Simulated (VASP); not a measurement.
Input of a VASP 6.6.1 run:

The input INCAR:

```
  ALGO = Fast
  EDIFF = 1E-6
  ENCUT = 520
  GGA = PE
  GGA_COMPAT = False
  ISIF = 2
  ISMEAR = 0
  LASPH = True
  LCHARG = True
  LORBIT = 11
  LORBMOM = True
  LREAL = False
  LSORBIT = True
  LVHAR = True
  LWAVE = False
  MAGMOM = 0 0 0 0 0 0 0 0 0 0 0 0
  NBANDS = 37
  NELM = 150
  PREC = Accurate
  SIGMA = 0.1
```

Contents of KPOINTS:

```
k-points
0
Gamma
  9 9 9
```

The input POSCAR:

```
Li3Pb
1.0
    4.7387871980      0.0000000000      0.0000000000
   -2.3693935990      4.1039100966      0.0000000000
    2.3693935990      1.3679700322      3.8692035449
Li Pb
3 1
Direct
    0.0000000000      0.5000000000      0.5000000000
    0.5000000000      0.7500000000      0.7500000000
    0.5000000000      0.2500000000      0.2500000000
    0.0000000000      0.0000000000      0.0000000000
```

Potentials or basis: VASP PAW PBE potentials, release 64 (Li_sv, Pb_d).

Command:

```bash
$ cat potpaw_PBE.64/Li_sv/POTCAR potpaw_PBE.64/Pb_d/POTCAR > POTCAR
$ mpirun -np 1 vasp_ncl > vasp.out
```

Predict the net moment.

0.00 μB per cell.

Moments on the atoms (μB; x, y, z):
```
Li  0.00 0.00 0.00
Li  0.00 0.00 0.00
Li  0.00 0.00 0.00
Pb  0.00 0.00 0.00
```

Cost: the PBE single point with spin-orbit coupling behind this (4 atoms in its input) took 17 min on one MPI rank of Intel Xeon Platinum 8488C (Sapphire Rapids). The host was shared with other jobs, which can slow a run.
